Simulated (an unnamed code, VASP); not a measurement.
# Cross-check of IrO2 between VASP and the unnamed code, part 2 of 2

Aim: how closely do two programs agree when they are given the same cell, functional and k mesh? The cell is taken from a series of runs on this material, whose earlier steps may have relaxed, scaled, displaced or heated it; both programs get it as it stands.

VASP 6.6.1 and the unnamed code.

So far: Starting point; VASP: zone-centre phonons, PBEsol.

### Step 3. The unnamed code: zone-centre phonons, PBEsol

Level of this step: the unnamed code beside VASP: Kohn-Sham DFT, plane waves, PBEsol (unnamed code).

The unnamed code runs on its PAW soft_1 files.

The same cell, functional, mesh and smearing now go to the unnamed code, which takes its cutoff from its data sets.

File input.yaml:

```yaml
crystal:
  lattice:
    - [4.4266101755, 0.0, 0.0]
    - [0.0, 4.4266101755, 0.0]
    - [0.0, 0.0, 3.1738865803]
  atoms:
    - { symbol: O, position: [0.3099537674, 0.3099537674, 0.0] }
    - { symbol: O, position: [0.1900462326, 0.8099537674, 0.5] }
    - { symbol: O, position: [0.6900462326, 0.6900462326, 0.0] }
    - { symbol: O, position: [0.8099537674, 0.1900462326, 0.5] }
    - { symbol: Ir, position: [0.0, 0.0, 0.0] }
    - { symbol: Ir, position: [0.5, 0.5, 0.5] }
kpoints:
  mp_grid: { grid: [8, 8, 12] }
hamiltonian:
  xc: pbesol
  pseudopotentials: { kind: paw, paw: { folder: soft_1 }, xc_functional: pbe }
scf:
  occupations: { method: methfessel_paxton, width: 0.2 }
output:
  eigenvalues: true
phonons:
  method: dfpt
```

Run with:

```sh
dft run input.yaml --threads 4 --pin off --max-ram 16384MiB --backend cpu --events-out ev --progress --plain --runs-dir out
```

Numbers of over 12 decimals in the logs are rounded to 6 here.

Log:

```text
zone centre: on kpoints.mp_grid the ground state, and the responses unless they are solved on pairs of k-points, stand on 238 of the mesh's 768 k-points, reduced under 2 symmetry operations, with k and −k counted as one. Each operation leaves every solved displacement unchanged or reverses it
Engine: dft, aarch64-unknown-linux-gnu
Pseudopotentials: kind: paw
Pseudopotential: O, paw, valence charge 6, recommended cutoff 420 eV (normal), soft_1/O.paw
Pseudopotential: Ir, paw, valence charge 17, recommended cutoff 420 eV (normal), soft_1/Ir.paw
Functional definition: PBEsol
  exchange = pbesol_x
  correlation = pbesol_c
Crystal: 6 atoms, lattice volume = 62.192 Å³
Basis set: ecut = 420 eV, 1227 PW (Γ), exchange–correlation on 60×60×48 points (8 copies of the dense FFT grid, shifted against one another)
Bands: 35, of which v1, the nominal top of the filled ones, is band 29 counted from 1 (28 counted from 0)
Symmetry: 16 space group operations
k-points: 238 of 768 (irreducible under 2 space group operations, time reversal used)
Non-local potential: O, projectors of the file, l = 0: 2, l = 1: 2, l = 2: 1
Non-local potential: Ir, projectors of the file, l = 0: 3, l = 1: 2, l = 2: 2, l = 3: 1
PAW form: soft (Blöchl's): semilocal exchange-correlation on the pseudo side does not see the compensation charge
PAW frozen core: O, regenerated for the run's functional, and the local potential with it (the file was generated under x = pbe(κ = 0.804, μ = 0.219515), c = pbe(β = 0.066725))
PAW frozen core: Ir, regenerated for the run's functional, and the local potential with it (the file was generated under x = pbe(κ = 0.804, μ = 0.219515), c = pbe(β = 0.066725))
PAW one-centre angular grid: O, 110 points (default); XC on 64 Gauss nodes
PAW one-centre angular grid: Ir, 590 points (default); XC on 64 Gauss nodes
Initial density: superposition of atomic densities (chi_scale 0.1, normalization cell, long waves kept (reshape's long-wave potential 0.00 eV rms))
Initial wavefunctions: pseudopotential atomic-orbital guess
Functional: x = pbesol(κ = 0.804, μ = 0.123457), c = pbesol(β = 0.046)
SCF iter   1: F=—  HF=-25839.595638 eV  |F-HF|=—  |Δ(HF+E_count)|=         —  Δρ=9.30e-2  dr2=1.99e0  ethr=3.10e-3  ⟨swp⟩=5.1  Hψ=31025  notcnv=0
preconditioner: auto → Kerker (q_TF=auto, 2.697 Å⁻¹)  [metal: Δε(μ)=0.046 eV  Ē_g=11.153 eV  σ=0.200 eV  W_gap=0.19  n_scr=18 (ndim 8)  ℏωp=30.5 eV  f_vac=0.000  D(μ)=2.68/eV (n_scr^D=18)]
SCF iter   2: F=—  HF=-25839.382460 eV  |F-HF|=—  |Δ(HF+E_count)|=   2.13e-1  S|Δr|=    0.00e0  Δρ=5.03e-2  dr2=5.96e-1  ethr=3.10e-3  ⟨swp⟩=2.0  Hψ=11218  notcnv=0  defer=15
SCF iter   3: F=—  HF=-25839.316334 eV  |F-HF|=—  |Δ(HF+E_count)|=   6.61e-2  S|Δr|=    0.00e0  Δρ=5.69e-3  dr2=2.00e-2  ethr=1.03e-3  ⟨swp⟩=2.0  Hψ=10650  notcnv=0  defer=15
SCF iter   4: F=—  HF=-25839.320152 eV  |F-HF|=—  |Δ(HF+E_count)|=   3.82e-3  S|Δr|=    0.00e0  Δρ=1.77e-3  dr2=3.05e-3  ethr=3.46e-5  ⟨swp⟩=2.3  Hψ=14101  notcnv=0  defer=216
SCF iter   5: F=—  HF=-25839.320777 eV  |F-HF|=—  |Δ(HF+E_count)|=   6.25e-4  S|Δr|=    0.00e0  Δρ=5.00e-4  dr2=1.72e-4  ethr=5.26e-6  ⟨swp⟩=2.1  Hψ=11611  notcnv=0  defer=216
SCF iter   6: F=—  HF=-25839.320845 eV  |F-HF|=—  |Δ(HF+E_count)|=   6.79e-5  S|Δr|=    0.00e0  Δρ=1.51e-4  dr2=1.69e-5  ethr=2.97e-7  ⟨swp⟩=2.1  Hψ=11694  notcnv=0  defer=216
SCF iter   7: F=—  HF=-25839.320852 eV  |F-HF|=—  |Δ(HF+E_count)|=   7.03e-6  S|Δr|=    0.00e0  Δρ=3.42e-5  dr2=7.07e-7  ethr=2.92e-8  ⟨swp⟩=2.2  Hψ=11824  notcnv=0  defer=216
SCF iter   8: F=—  HF=-25839.320853 eV  |F-HF|=—  |Δ(HF+E_count)|=   1.16e-6  S|Δr|=    0.00e0  Δρ=7.14e-6  dr2=1.94e-8  ethr=1.22e-9  ⟨swp⟩=2.1  Hψ=12108  notcnv=0  defer=216
SCF iter   9: F=—  HF=-25839.320853 eV  |F-HF|=—  |Δ(HF+E_count)|=   1.48e-8  S|Δr|=    0.00e0  Δρ=1.33e-6  dr2=8.08e-10  ethr=3.34e-11  ⟨swp⟩=2.0  Hψ=12442  notcnv=0  defer=216
SCF iter  10: F=—  HF=-25839.320853 eV  |F-HF|=—  |Δ(HF+E_count)|=  2.80e-10  S|Δr|=    0.00e0  Δρ=2.25e-7  dr2=1.83e-11  ethr=1.39e-12  ⟨swp⟩=2.0  Hψ=12206  notcnv=0  defer=216
SCF iter  11: F=-25839.320853 eV  HF=-25839.320853 eV  |F-HF|=0.00e0  |Δ(HF+E_count)|=  7.28e-12  S|Δr|=    0.00e0  Δρ=4.73e-8  dr2=9.25e-13  ethr=1.00e-12  ⟨swp⟩=10.1  Hψ=39339  notcnv=0
SCF 1 converged in 11 iterations: F = -25839.320853 eV  dr2 = 9.25e-13
  greatest PAW one-centre occupation: 1.000 electrons in one spin orbital (limit 2), on the Ir atom at site 5 (counted from 0), in its partial waves of l = 0
DFPT response loops at Γ: preconditioner auto → Kerker (q_TF=auto, 2.697 Å⁻¹) (partly filled bands, converged f_vac=0.017); β = 1.00, the filter's whole step (`scf.mixing.beta` (0.50) is not read by the response loops under this deck's `scf.mixing.preconditioner`; to damp them name `kerker` or `kerker_dos`, under which they read `scf.mixing.beta`, and type it under 1.00, their step now; both keys bind the ground state too); Broyden in place of MSR1
SCF converged after 11 iterations
Stability not checked: this state was not tested for a lower state beside it, because cold or Methfessel-Paxton smearing, or corrected tetrahedra, fill the levels in a way that the test cannot read (fill_not_monotonic; see scf.lower_state_search)
Free energy (F): -25839.320853 eV
Harris-Foulkes:  -25839.320853 eV  (|F-HF|=0.00e0)
Internal energy: -25839.324866 eV  (E = F + TS)
E sigma→0 (E₀):  -25839.321856 eV
Entropy (-TS):   0.004013 eV (0.669 meV/atom)
Fermi energy:    14.977536 eV
--- Per-component energies (eV) ---
  E_band       = -438.402550
  E_kinetic    = 1748.537606
  E_local      = -4417.710340  (includes V_loc(G=0)·N_el)
  E_nonlocal   = 599.573168
  E_hartree    = 1618.640487
  E_xc         = -735.865800
  E_vxc        = -869.192712  (∫ρ·V_xc dr)
  E_paw        = -18886.842071  (= ΣΔE_a)
  E_vpaw       = -736.895258  (= ΣTr[D̂ρ^β])
  E_aug_tail   = 0.004043  (compensation charges beyond the density's cutoff)
  E_ewald      = -5766.333806
  E_core_change = 0.671848  (= ΣΔE_core)
  E_smearing   = 0.004013  (= −TS)
  E_closure    = -0.000000  (closes the sum)
  Σ components = -25839.320853   (vs F -25839.320853, Δ=0.00e0)
--- Band table (eV; the first three rows and the last of 238) ---
  k-point 0: bands = [... 25 lower, 12.4206, 12.4460, 12.6456, 12.7875, 15.9079, 16.2986, 19.2720, 19.3193, ... 2 higher]
  k-point 1: bands = [... 25 lower, 12.6985, 12.8615, 12.9375, 12.9375, 16.0738, 16.2248, 19.1006, 19.1006, ... 2 higher]
  k-point 2: bands = [... 25 lower, 12.9538, 13.0280, 13.6149, 13.6149, 16.0110, 16.5051, 18.6061, 18.6061, ... 2 higher]
  k-point 237: bands = [... 25 lower, 12.9695, 13.7082, 13.7082, 14.4864, 14.4864, 17.1412, 17.1412, 18.3765, ... 2 higher]
--- Phonons (Γ-DFPT): 4 representative perturbations + reference, on 238 of 768 k-points (Σ response iterations 14) ---
  k mesh reduced under 2 symmetry operations, with k and −k counted as one. Each operation leaves every solved displacement unchanged or reverses it
  ASR residual: 3.092e-5 → 0.000e0 eV/Å²; symmetrization residual: 3.075e-6 eV/Å²
  ASR residual per site (eV/Å²): 3.09e-5 3.09e-5 3.09e-5 3.09e-5 2.30e-5 2.30e-5
  Γ frequencies (cm⁻¹): 0.00 0.00 0.00 172.02 185.47 241.85 241.85 369.88 375.81 375.81 579.56 579.56 700.44 717.13 762.54 770.56 770.56 774.54
  non-analytic LO–TO correction: not included (Born effective charges unavailable; polar crystals: no LO–TO splitting at Γ)
```

Wall time 2.1 min (4 threads of Arm Neoverse N1, shared host); peak memory 1.7 GiB.

### Step 4. Comparison

Known differences besides the potentials themselves: the data sets hold 58 valence electrons in the unnamed code (on its PAW soft_1 files) and 42 in VASP; the cutoff is 420 eV in the unnamed code and 600 eV in VASP; the unnamed code makes its cores anew for this functional, VASP keeps those of its PBE data sets. Total energies have different zeros and are not compared.

Compared:

```
                    quantity  unnamed  VASP  difference
       optical mode 1 (cm⁻¹)   172.0  160.4     +7.22 %
       optical mode 2 (cm⁻¹)   185.5  187.1     -0.87 %
  optical mode 3 to 4 (cm⁻¹)   241.8  246.4     -1.84 %
       optical mode 5 (cm⁻¹)   369.9  366.1     +1.04 %
  optical mode 6 to 7 (cm⁻¹)   375.8  367.7     +2.19 %
  optical mode 8 to 9 (cm⁻¹)   579.6  594.2     -2.46 %
      optical mode 10 (cm⁻¹)   700.4  715.5     -2.11 %
      optical mode 11 (cm⁻¹)   717.1  733.3     -2.21 %
      optical mode 12 (cm⁻¹)   762.5  783.0     -2.62 %
optical mode 13 to 14 (cm⁻¹)   770.6  793.3     -2.87 %
      optical mode 15 (cm⁻¹)   774.5  794.3     -2.48 %
```

Modes are paired by rising frequency, not by their patterns, so a pair may set unlike modes beside each other; they are those without the splitting of longitudinal modes.

### Step 5. Results

| Quantity | Value |
| --- | --- |
| r.m.s. difference of the optical zone-centre modes, each program's sorted by frequency (zone-centre phonons, PBEsol) | 14 cm⁻¹ |
| difference in optical mode 1 (zone-centre phonons, PBEsol) | +7.2 % |

In words: The r.m.s. difference of the optical zone-centre modes, each program's sorted by frequency is 14 cm⁻¹ (zone-centre phonons, PBEsol). The data sets hold unlike numbers of valence electrons (58 in the unnamed code and 42 in VASP), so part of the differences may come from the potentials. Among the rows given in per cent, the largest difference of the zone-centre phonons, PBEsol pair is in optical mode 1, +7.2 %. What causes the difference of the zone-centre phonons, PBEsol pair stays open here. How closely two codes agree says nothing of how well the functional describes the real material.

[Lines on the potential files, build, host, timing and source positions are cut from VASP's logs without a mark.]

[Logs are printed without paths, hosts, clocks, repeated set-up lines and the standing remarks that a program may print on its own settings, such as how far it seeks lower states.]

[Hosts, paths, dates, database ids (printed as entryN), source tags and the programs' standing remarks are cut or masked in the printed files.]

[VASP runs that did not converge can be left out without a line of their own.]
